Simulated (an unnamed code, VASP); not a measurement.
# BN in two plane-wave programs, part 2 of 2

One calculation is typed for both programs; each brings its own data sets. How far apart do they land? The cell is taken from a series of runs on this material, whose earlier steps may have relaxed, scaled, displaced or heated it; both programs get it as it stands.

VASP 6.6.1 and the unnamed code.

So far: The starting structure; the unnamed code: relaxation of cell and atoms, LDA; VASP: relaxation of cell and atoms, LDA; Side by side.

## Step 5: VASP: zone-centre phonons, LDA

Level of this step: LDA; plane waves and PAW (B, N) (VASP).

Second derivatives magnify differences that forces hide, and they need a tight electronic threshold.

INCAR reads:

```
SYSTEM = BN
PREC = Accurate
ENCUT = 600
EDIFF = 1E-08
NELM = 120
ISMEAR = 0
SIGMA = 0.01
LREAL = .FALSE.
ALGO = Normal
GGA = CA
NBANDS = 10
LORBIT = 11
LWAVE = .FALSE.
LCHARG = .FALSE.
ISIF = 2
IBRION = 8
LASPH = .TRUE.
GGA_COMPAT = .FALSE.
EFERMI = MIDGAP
```

POSCAR reads:

```
BN
1.0
    1.2443916690      0.7184498651      3.2242563321
   -1.2443916690      0.7184498651      3.2242563321
    0.0000000000     -1.4368997301      3.2242563321
B N
1 1
Direct
    0.9997389335      0.9997389335      0.9997389335
    0.3326940665      0.3326940665      0.3326940665
```

KPOINTS reads:

```
Automatic mesh
0
Gamma
9 9 9
0 0 0
```

Potentials, in the order of the species: B and N (LDA family, release 64).

Command:

```console
$ mpirun -np 1 vasp_std
```

What it wrote:

```text
[... set-up lines as in an earlier step ...]
 entering main loop
       N       E                     dE             d eps       ncg     rms          rms(c)
DAV:   1     0.140313347693E+02    0.14031E+02   -0.50875E+03  1716   0.844E+02
DAV:   2    -0.205882599073E+02   -0.34620E+02   -0.33129E+02  2042   0.167E+02
DAV:   3    -0.213168540942E+02   -0.72859E+00   -0.72725E+00  2046   0.227E+01
DAV:   4    -0.213189068769E+02   -0.20528E-02   -0.20526E-02  1882   0.142E+00
[...]
DAV:  11    -0.192940186782E+02   -0.24319E-05   -0.55345E-06  1944   0.172E-02    0.133E-02
DAV:  12    -0.192940184512E+02    0.22703E-06   -0.18561E-06  1866   0.912E-03    0.433E-04
DAV:  13    -0.192940184561E+02   -0.49116E-08   -0.38481E-08  1946   0.195E-03
   1 F= -.19294018E+02 E0= -.19294018E+02  d E =0.000000E+00
 Linear response reoptimize wavefunctions to high precision
DAV:   1    -0.192940184564E+02   -0.30604E-09   -0.78358E-10  1908   0.245E-04
DAV:   2    -0.192940184564E+02   -0.78444E-11   -0.44038E-12   934   0.226E-05
 Linear response DOF=           4
 Linear response progress:
[...]
RMM:   8    -0.233076857263E+00   -0.56970E-06   -0.12462E-09 12705   0.778E-05    0.320E-05
RMM:   9    -0.233076750677E+00    0.10659E-06    0.16157E-08 13124   0.339E-05    0.284E-06
RMM:  10    -0.233076748067E+00    0.26105E-08    0.15103E-08 12049   0.106E-05    0.779E-07
 first order change of Fermi-energy   0.12089E-03
 force on displaced ion       2 direction 1 : -42.985   0.025  -0.000
 Linear response progress:
  Degree of freedom:   4/  4
       N       E                     dE             d eps       ncg     rms          rms(c)
RMM:   1    -0.239996585073E+00   -0.24000E+00    0.15023E-01  3120   0.312E+00
RMM:   2    -0.240563951733E+00   -0.56737E-03   -0.79111E-04  2654   0.255E-01    0.195E-01
RMM:   3    -0.241016571218E+00   -0.45262E-03   -0.84359E-04  2586   0.194E-01    0.882E-02
RMM:   4    -0.242237071642E+00   -0.12205E-02   -0.50162E-04  2593   0.150E-01    0.116E-02
[...]
RMM:   8    -0.242229786988E+00   -0.43812E-06   -0.21829E-10  2694   0.556E-05    0.237E-05
RMM:   9    -0.242229652008E+00    0.13498E-06   -0.19434E-10  2709   0.277E-05    0.146E-06
RMM:  10    -0.242229661718E+00   -0.97099E-08   -0.26449E-10  2596   0.802E-06    0.753E-07
 first order change of Fermi-energy  -0.72457E+00
 force on displaced ion       2 direction 3 :   0.000  -0.000 -12.883
 Linear response finished
```

Parts of OUTCAR (step 5):

```text
  Total        0.0518323      0.0518323     -0.0248906      0.0000000     -0.0000000      0.0000000
  in kB        4.8014950      4.8014950     -2.3057434      0.0000000     -0.0000000      0.0000000
  external PRESSURE =       2.4324155 kB  Pullay stress =       0.0000000 kB

 POSITION                                       TOTAL-FORCE (eV/Angst)
 -----------------------------------------------------------------------------------
      0.00000      0.00000      9.67024         0.000000      0.000000      0.000729
      0.00000      0.00000      3.21807         0.000000     -0.000000     -0.000729
 -----------------------------------------------------------------------------------
    total drift:                                0.000000      0.000000      0.000019

[... 1 part as in an earlier step ...]

[... 1 further part left out ...]
```

## Step 6: unnamed code: zone-centre phonons, LDA

The same cell, functional (in two slightly different forms) and mesh now go to the unnamed code, which takes its cutoff from its data sets.

The cell is taken from a series of runs on this material, whose earlier steps may have relaxed, scaled, displaced or heated it; both programs get it as it stands.

input.yaml reads:

```yaml
crystal:
  lattice:
    - [1.244391669, 0.7184498651, 3.2242563321]
    - [-1.244391669, 0.7184498651, 3.2242563321]
    - [0.0, -1.4368997301, 3.2242563321]
  atoms:
    - { symbol: B, position: [0.9997389335, 0.9997389335, 0.9997389335] }
    - { symbol: "N", position: [0.3326940665, 0.3326940665, 0.3326940665] }
kpoints:
  mp_grid: { grid: [9, 9, 9] }
hamiltonian:
  xc: lda
  pseudopotentials: { kind: nc, accuracy: standard }
scf:
  occupations: { method: fixed }
output:
  eigenvalues: true
phonons:
  method: dfpt
```

Command:

```console
$ dft run input.yaml --threads 4 --pin off --max-ram 7168MiB --backend cpu --events-out ev --progress --plain --runs-dir out
```

What it wrote:

```text
[...]
Crystal: 2 atoms, lattice volume = 17.296 Å³
Basis set: ecut = 1142.878222 eV, 1505 PW (Γ), exchange–correlation on 80×80×80 points (8 copies of the dense FFT grid, shifted against one another)
Bands: 8, of which v1, the nominal top of the filled ones, is band 4 counted from 1 (3 counted from 0)
Symmetry: 6 space group operations
k-points: 205 of 729 (irreducible under 2 space group operations, time reversal used)
[...]
k mesh reduced under 2 symmetry operations, with k and −k counted as one. Each operation leaves every solved perturbation unchanged. A smaller set is not used because it would not reduce the number of displacements times k-points to solve
  ASR residual: 1.686e-4 → 0.000e0 eV/Å²; symmetrization residual: 1.139e-6 eV/Å²
  ASR residual per site (eV/Å²): 2.17e-5 1.69e-4
  Γ frequencies (cm⁻¹): 0.00 0.00 0.00 763.16 1387.88 1387.88
  non-analytic LO–TO correction: not included (Born effective charges unavailable; polar crystals: no LO–TO splitting at Γ)
[key lines of the parts left out:]
SCF converged after 9 iterations
Free energy (F): -365.214822 eV
Fermi energy:    4.826614 eV
```

Run time: 36 s. Hardware: 4 threads of Intel Xeon at 2.50GHz (Skylake/Cascade Lake), shared host; peak memory 0.55 GiB.

## Step 7: Differences

Compared:

```csv
quantity,unnamed code,VASP,difference
optical mode 1 (cm⁻¹),763.2,757.8,+0.71 %
optical mode 2 to 3 (cm⁻¹),1387.9,1384.4,+0.25 %
```

Modes are paired by rising frequency, not by their patterns, so a pair may set unlike modes beside each other; they are those without the splitting of longitudinal modes.

## Step 8: Summary of results

```
difference in volume (relaxation of cell and atoms, LDA)                                                          : 0.51 %
r.m.s. difference of the optical zone-centre modes, each program's sorted by frequency (zone-centre phonons, LDA) : 4.2 cm⁻¹
difference in optical mode 1 (zone-centre phonons, LDA)                                                           : +0.7 %
```

In words: The difference in volume is 0.51 % (relaxation of cell and atoms, LDA), within the 1.2 % picked in this series as the mark of a large difference, as far as the stopping tolerances let one tell. Among the rows given in per cent, the largest difference of the zone-centre phonons, LDA pair is in optical mode 1, +0.7 %. Such differences can come from data sets, numerical settings and the points named under the comparisons, not from the functional's error against experiment.

[Lines on the potential files, build, host, timing and source positions are cut from VASP's logs without a mark.]

[Logs are printed without paths, hosts, clocks, repeated set-up lines and the standing remarks that a program may print on its own settings, such as how far it seeks lower states.]

[Hosts, paths, dates, database ids (printed as entryN), source tags and the programs' standing remarks are cut or masked in the printed files.]

[VASP runs that did not converge can be left out without a line of their own.]
